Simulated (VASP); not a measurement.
# A VASP study of VO2 (PBEsol + U): structure first, properties next, part 11 of 14

What structure does VO2 take at this level, and what are its properties? The start is a cell from a database of measured crystal structures.

VASP 6.6.1, plane waves and PAW; the level of theory is named at each step.

Still holding for the runs below: The magnetic order is the lowest of the few collinear ones that converged above; longer or canted patterns were not tried.

So far, gap on the k-mesh (eV): step 2 (magnetic order: ferromagnetic) 1.48; step 6 (magnetic order: antiferromagnetic, q = (1/2, 1/2, 0)) 1.57; step 9 (full relaxation (PBEsol + U)) 1.29; step 10 (second relaxation) 1.25; step 11 (single point with fields (PBEsol + U)) 1.25.

The database entry behind the starting cell differs from later determinations by our own check (a about 0.6 % short), so it need not match the best structure at ambient conditions.

### Step 13. Total and projected DOS (PBEsol + U)

Level of this step: PBEsol, DFT+U (V d 5 eV), spin-polarised from a ferromagnetic start; plane waves and PAW (V_sv, O) (VASP).

Here the states are counted by energy and projected on the atoms. The mesh is finer than in the run before.

INCAR reads:

```
SYSTEM = VO2
PREC = Accurate
ENCUT = 520
EDIFF = 1E-06
NELM = 100
ISMEAR = -5
SIGMA = 0.05
LREAL = .FALSE.
ALGO = Normal
GGA = PS
NBANDS = 46
ISPIN = 2
MAGMOM = 1.089 1.089 -0.056 -0.056 -0.056 -0.056
LDAU = .TRUE.
LDAUTYPE = 2
LDAUL = 2 -1
LDAUU = 5 0
LDAUJ = 0 0
LDAUPRINT = 1
LASPH = .TRUE.
LMAXMIX = 4
LORBIT = 11
LWAVE = .FALSE.
LCHARG = .FALSE.
KPAR = 8
NEDOS = 2001
```

POSCAR reads:

```
VO2
1.0
    4.4775471538      0.0000000000      0.0000000000
    0.0000000000      4.4775471538      0.0000000000
    0.0000000000      0.0000000000      3.0190919080
V O
2 4
Direct
    0.0000000000      0.0000000000      0.0000000000
    0.5000000000      0.5000000000      0.5000000000
    0.3003669100      0.3003669100      0.0000000000
    0.1996330900      0.8003669100      0.5000000000
    0.6996330900      0.6996330900      0.0000000000
    0.8003669100      0.1996330900      0.5000000000
```

KPOINTS reads:

```
Automatic mesh
0
Gamma
8 8 11
0 0 0
```

Potentials, in the order of the species: V_sv and O (PBE family, release 64).

The run is started by

```bash
> mpirun -np 8 vasp_std
```

Output:

```text
[... set-up lines as in an earlier step ...]
 entering main loop
       N       E                     dE             d eps       ncg     rms          rms(c)
DAV:   1     0.597480195559E+03    0.59748E+03   -0.25403E+04 16584   0.118E+03
DAV:   2    -0.218897560601E+02   -0.61937E+03   -0.57976E+03 17352   0.397E+02
DAV:   3    -0.623743202861E+02   -0.40485E+02   -0.39850E+02 19052   0.112E+02
DAV:   4    -0.627819647397E+02   -0.40764E+00   -0.40717E+00 17754   0.119E+01
DAV:   5    -0.627845985575E+02   -0.26338E-02   -0.26337E-02 17976   0.100E+00    0.446E+01
DAV:   6    -0.481371068169E+02    0.14647E+02   -0.40396E+01 20186   0.607E+01    0.221E+01
DAV:   7    -0.470716431042E+02    0.10655E+01   -0.18891E+01 17236   0.415E+01    0.188E+01
DAV:   8    -0.464799185705E+02    0.59172E+00   -0.14875E+00 17354   0.115E+01    0.783E+00
DAV:   9    -0.463850017381E+02    0.94917E-01   -0.37393E-01 18036   0.682E+00    0.238E+00
DAV:  10    -0.464730342374E+02   -0.88032E-01   -0.10340E-01 17332   0.220E+00    0.156E+00
DAV:  11    -0.464951183921E+02   -0.22084E-01   -0.15696E-02 17946   0.104E+00    0.479E-01
DAV:  12    -0.464965934388E+02   -0.14750E-02   -0.70599E-03 17492   0.716E-01    0.198E-01
DAV:  13    -0.464967154441E+02   -0.12201E-03   -0.39916E-04 17702   0.152E-01    0.963E-02
DAV:  14    -0.464967769961E+02   -0.61552E-04   -0.16102E-04 17552   0.729E-02    0.406E-02
DAV:  15    -0.464967903136E+02   -0.13317E-04   -0.20729E-05 18172   0.464E-02    0.336E-02
DAV:  16    -0.464967997335E+02   -0.94199E-05   -0.12795E-05 17340   0.366E-02    0.737E-03
DAV:  17    -0.464968001102E+02   -0.37674E-06   -0.12252E-06 13154   0.947E-03
   1 F= -.46496800E+02 E0= -.46496800E+02  d E =0.000000E+00  mag=     1.9999
```

The job ended after 81 s (8 MPI ranks of AMD EPYC 7R43, shared host; peak memory 3.5 GiB).

Parts of OUTCAR (step 13):

```text
   k-points           NKPTS =     90   k-points in BZ     NKDIM =     90   number of bands    NBANDS=     46

   NELECT =      50.0000    total number of electrons

atom =   1  type =  1  l = 2

 onsite density matrix

spin component  1

  0.5455  0.0000  0.2543  0.0000 -0.0000
  0.0000  0.2127  0.0000 -0.0798  0.0000
  0.2543  0.0000  0.7726  0.0000 -0.0000
  0.0000 -0.0798  0.0000  0.2127  0.0000
 -0.0000  0.0000 -0.0000  0.0000  0.1569

spin component  2

  0.2272  0.0000 -0.1169  0.0000  0.0000
  0.0000  0.1826  0.0000 -0.0805  0.0000
 -0.1169  0.0000  0.1298  0.0000 -0.0000
  0.0000 -0.0805  0.0000  0.1826  0.0000
  0.0000  0.0000 -0.0000  0.0000  0.1144

 occupancies and eigenvectors

  o =  0.0519  v =  0.0000  0.0000  0.0000  0.0000  0.0000 -0.5547  0.0000 -0.8320  0.0000 -0.0000      0.0000  0.0000  0.0000  0.0000  0.0000  0.0000  0.0000  0.0000  0.0000  0.0000
  o =  0.1021  v =  0.0000  0.0000  0.0000  0.0000  0.0000 -0.0000 -0.7071 -0.0000 -0.7071  0.0000      0.0000  0.0000  0.0000  0.0000  0.0000  0.0000  0.0000  0.0000  0.0000  0.0000
  o =  0.1144  v =  0.0000  0.0000  0.0000  0.0000  0.0000  0.0000 -0.0000  0.0000 -0.0000 -1.0000      0.0000  0.0000  0.0000  0.0000  0.0000  0.0000  0.0000  0.0000  0.0000  0.0000
  o =  0.1329  v =  0.0000 -0.7071  0.0000 -0.7071  0.0000  0.0000  0.0000  0.0000  0.0000  0.0000      0.0000  0.0000  0.0000  0.0000  0.0000  0.0000  0.0000  0.0000  0.0000  0.0000
  o =  0.1569  v =  0.0000 -0.0000 -0.0000  0.0000 -1.0000  0.0000  0.0000  0.0000  0.0000  0.0000      0.0000  0.0000  0.0000  0.0000  0.0000  0.0000  0.0000  0.0000  0.0000  0.0000
  o =  0.2631  v =  0.0000  0.0000  0.0000  0.0000  0.0000 -0.0000 -0.7071 -0.0000  0.7071 -0.0000      0.0000  0.0000  0.0000  0.0000  0.0000  0.0000  0.0000  0.0000  0.0000  0.0000
  o =  0.2925  v =  0.0000  0.7071  0.0000 -0.7071 -0.0000  0.0000  0.0000  0.0000  0.0000  0.0000      0.0000  0.0000  0.0000  0.0000  0.0000  0.0000  0.0000  0.0000  0.0000  0.0000
  o =  0.3051  v =  0.0000  0.0000  0.0000  0.0000  0.0000 -0.8320  0.0000  0.5547 -0.0000 -0.0000      0.0000  0.0000  0.0000  0.0000  0.0000  0.0000  0.0000  0.0000  0.0000  0.0000
  o =  0.3805  v = -0.8390 -0.0000  0.5442  0.0000 -0.0000  0.0000  0.0000  0.0000  0.0000  0.0000      0.0000  0.0000  0.0000  0.0000  0.0000  0.0000  0.0000  0.0000  0.0000  0.0000
  o =  0.9376  v = -0.5442  0.0000 -0.8390  0.0000  0.0000  0.0000  0.0000  0.0000  0.0000  0.0000      0.0000  0.0000  0.0000  0.0000  0.0000  0.0000  0.0000  0.0000  0.0000  0.0000

atom =   2  type =  1  l = 2

 onsite density matrix

spin component  1

  0.5455  0.0000 -0.2543  0.0000 -0.0000
  0.0000  0.2127  0.0000  0.0798  0.0000
 -0.2543  0.0000  0.7726  0.0000  0.0000
  0.0000  0.0798  0.0000  0.2127  0.0000
 -0.0000  0.0000  0.0000  0.0000  0.1569

spin component  2

 occupancies and eigenvectors

  o =  0.0519  v =  0.0000  0.0000  0.0000  0.0000  0.0000 -0.5547  0.0000  0.8320 -0.0000 -0.0000      0.0000  0.0000  0.0000  0.0000  0.0000  0.0000  0.0000  0.0000  0.0000  0.0000
  o =  0.1021  v =  0.0000  0.0000  0.0000  0.0000  0.0000 -0.0000 -0.7071  0.0000  0.7071 -0.0000      0.0000  0.0000  0.0000  0.0000  0.0000  0.0000  0.0000  0.0000  0.0000  0.0000
  o =  0.1144  v =  0.0000  0.0000  0.0000  0.0000  0.0000 -0.0000 -0.0000  0.0000  0.0000  1.0000      0.0000  0.0000  0.0000  0.0000  0.0000  0.0000  0.0000  0.0000  0.0000  0.0000
  o =  0.1329  v =  0.0000  0.7071  0.0000 -0.7071 -0.0000  0.0000  0.0000  0.0000  0.0000  0.0000      0.0000  0.0000  0.0000  0.0000  0.0000  0.0000  0.0000  0.0000  0.0000  0.0000
  o =  0.1569  v =  0.0000 -0.0000  0.0000  0.0000 -1.0000  0.0000  0.0000  0.0000  0.0000  0.0000      0.0000  0.0000  0.0000  0.0000  0.0000  0.0000  0.0000  0.0000  0.0000  0.0000
  o =  0.2631  v =  0.0000  0.0000  0.0000  0.0000  0.0000 -0.0000 -0.7071  0.0000 -0.7071  0.0000      0.0000  0.0000  0.0000  0.0000  0.0000  0.0000  0.0000  0.0000  0.0000  0.0000
  o =  0.2925  v =  0.0000 -0.7071  0.0000 -0.7071  0.0000  0.0000  0.0000  0.0000  0.0000  0.0000      0.0000  0.0000  0.0000  0.0000  0.0000  0.0000  0.0000  0.0000  0.0000  0.0000
  o =  0.3051  v =  0.0000  0.0000  0.0000  0.0000  0.0000 -0.8320  0.0000 -0.5547  0.0000 -0.0000      0.0000  0.0000  0.0000  0.0000  0.0000  0.0000  0.0000  0.0000  0.0000  0.0000
  o =  0.3805  v = -0.8390  0.0000 -0.5442  0.0000 -0.0000  0.0000  0.0000  0.0000  0.0000  0.0000      0.0000  0.0000  0.0000  0.0000  0.0000  0.0000  0.0000  0.0000  0.0000  0.0000
  o =  0.9376  v = -0.5442  0.0000  0.8390  0.0000  0.0000  0.0000  0.0000  0.0000  0.0000  0.0000      0.0000  0.0000  0.0000  0.0000  0.0000  0.0000  0.0000  0.0000  0.0000  0.0000

 E-fermi :   5.0756

 spin component 1
 k-point     1 :       0.0000    0.0000    0.0000
  band No.  band energies     occupation
    ...
     22       3.3857      1.00000
     23       4.0629      1.00000
     24       4.4893      1.00000
     25       4.4893      1.00000
     26       5.0538      1.00000
     27       6.5129      0.00000
     28       6.6277      0.00000
     29       6.6277      0.00000
     30       7.3930      0.00000
     31       8.6905      0.00000
    ...

 k-point     2 :       0.1250    0.0000    0.0000
  band No.  band energies     occupation
    ...
     22       3.4402      1.00000
     23       3.9180      1.00000
     24       4.2355      1.00000
     25       4.4026      1.00000
     26       4.9831      1.00000
     27       6.6423      0.00000
     28       6.7013      0.00000
     29       6.7560      0.00000
     30       7.6065      0.00000
     31       8.6108      0.00000
    ...

  Total       -0.0179953     -0.0179953      0.0139823      0.0000000      0.0000000      0.0000000
  in kB       -0.4763348     -0.4763348      0.3701113      0.0000000      0.0000000      0.0000000
  external PRESSURE =      -0.1941861 kB  Pullay stress =       0.0000000 kB

 POSITION                                       TOTAL-FORCE (eV/Angst)
 -----------------------------------------------------------------------------------
      0.00000      0.00000      0.00000         0.000000      0.000000     -0.000000
      2.23877      2.23877      1.50955         0.000000      0.000000     -0.000000
      1.34491      1.34491      0.00000         0.003367      0.003367      0.000000
      0.89387      3.58368      1.50955        -0.003367      0.003367      0.000000
      3.13264      3.13264      0.00000        -0.003367     -0.003367     -0.000000
      3.58368      0.89387      1.50955         0.003367     -0.003367     -0.000000
 -----------------------------------------------------------------------------------
    total drift:                                0.000000      0.000000      0.000000

  FREE ENERGIE OF THE ION-ELECTRON SYSTEM (eV)
  ---------------------------------------------------
  free  energy   TOTEN  =       -46.4968001102 eV

  energy  without entropy=      -46.4968001102  energy(sigma->0) =      -46.49680011

[... 11 parts as in an earlier step ...]

[... 12 further parts left out ...]
```

Numbers from this step:

| Quantity | Value |
| --- | --- |
| irreducible k points | 90 |
| Fermi energy | 5.076 eV |
| pressure | -0.01942 GPa |
| moment of the cell, from the last line of the log | 2.000 μB |
| conduction bottom at k | 0.5, 0, 0.4545 |
| gap on the k-mesh | 1.196 eV |

The density of states has structure finer than the step of the table below, so its rows give means over 0.5 eV, whole bins alone (the curve runs from -12.0 to 4.44 eV). Peaks (eV: height): total up -2.94: 3.42, -1.58: 4.16, -1.00: 3.64, 2.98: 3.29; total down -5.08: 3.53, 2.79: 3.62, 3.67: 4.51, 4.05: 3.46; V d up -1.58: 2.22, 2.01: 2.34, 2.98: 2.45, 3.47: 1.78; V d down 2.79: 3.06, 3.37: 2.72, 3.67: 3.55, 4.05: 2.89; O p up -4.11: 1.41, -2.94: 1.90, -2.36: 1.48, -1.00: 2.02.

States under -12.0 eV and over 4.4 eV are left out. Table of density of states by energy, zero at the valence-band top; means over each step; 7 of 12 lines; values in states/eV/cell:

| energy (eV) | total up | total down | V d up | V d down | O p up | O p down | V p up |
| --- | --- | --- | --- | --- | --- | --- | --- |
| -7.5 | 0 | 0 | 0 | 0 | 0 | 0 | 0 |
| -7.0 | 0.0959 | 0 | 0.0284 | 0 | 0.0371 | 0 | 7.7e-4 |
| -6.5 | 0.730 | 0 | 0.244 | 0 | 0.286 | 0 | 0.0124 |
| -6.0 | 1.19 | 0.242 | 0.387 | 0.0391 | 0.475 | 0.122 | 0.0397 |
| -5.5 | 1.97 | 1.60 | 0.465 | 0.243 | 0.845 | 0.808 | 0.0652 |
| -5.0 | 2.04 | 3.19 | 0.449 | 0.517 | 0.955 | 1.60 | 0.0475 |
| -4.5 | 2.07 | 2.18 | 0.561 | 0.422 | 0.992 | 1.11 | 0.0321 |
| -4.0 | 2.48 | 2.35 | 0.591 | 0.530 | 1.24 | 1.26 | 0.0542 |
| -3.5 | 2.17 | 2.34 | 0.416 | 0.344 | 1.13 | 1.33 | 0.0710 |
| -3.0 | 2.80 | 2.86 | 0.498 | 0.274 | 1.54 | 1.74 | 0.131 |
| -2.5 | 2.47 | 2.28 | 0.535 | 0.201 | 1.31 | 1.44 | 0.0838 |
| -2.0 | 2.14 | 2.13 | 0.593 | 0.208 | 1.06 | 1.37 | 0.0382 |
| -1.5 | 3.38 | 2.39 | 1.42 | 0.166 | 1.36 | 1.63 | 0.0528 |
| -1.0 | 3.20 | 2.06 | 0.863 | 0.0685 | 1.70 | 1.49 | 0.0667 |
| -0.5 | 1.21 | 0.361 | 0.231 | 0.00363 | 0.734 | 0.273 | 0.0248 |
| 0.0 | 0.0639 | 0.0162 | 4.8e-4 | 1.1e-5 | 0.0494 | 0.0126 | 1.0e-4 |
| 0.5 | 0 | 0 | 0 | 0 | 0 | 0 | 0 |
| 1.0 | 0.0264 | 0 | 0.0222 | 0 | 0.00118 | 0 | 6.7e-5 |
| 1.5 | 1.71 | 0 | 1.44 | 0 | 0.0997 | 0 | 0.00565 |
| 2.0 | 2.33 | 0.289 | 1.89 | 0.245 | 0.226 | 0.0105 | 0.0118 |
| 2.5 | 1.76 | 2.50 | 1.31 | 2.14 | 0.292 | 0.120 | 0.00399 |
| 3.0 | 2.20 | 2.31 | 1.64 | 1.90 | 0.377 | 0.182 | 0.00577 |
| 3.5 | 1.72 | 3.47 | 1.31 | 2.74 | 0.231 | 0.398 | 0.0119 |
| 4.0 | 1.66 | 3.15 | 1.16 | 2.60 | 0.295 | 0.255 | 0.0187 |

The gap on this mesh is 1.20 eV. In the top eV of the valence band the largest shares in the PAW spheres are O p 63 % and V d 16 %; in the lowest eV of the conduction band, V d 83 % and O p 8 %. The rest lies in smaller channels or between the spheres.

(Continued in part 12 of 14.)

[Lines on the potential files, build, host, timing and source positions are cut from VASP's logs without a mark.]

[Logs are printed without paths, hosts, clocks, repeated set-up lines and the standing remarks that a program may print on its own settings, such as how far it seeks lower states.]

[Hosts, paths, dates, database ids (printed as entryN), source tags and the programs' standing remarks are cut or masked in the printed files.]

[A measured line is paired with the nearest computed mode of its activity, which favours agreement.]

[In band tables of VASP the shares of atoms and orbitals are scaled to a sum of 1 inside the atoms' spheres.]
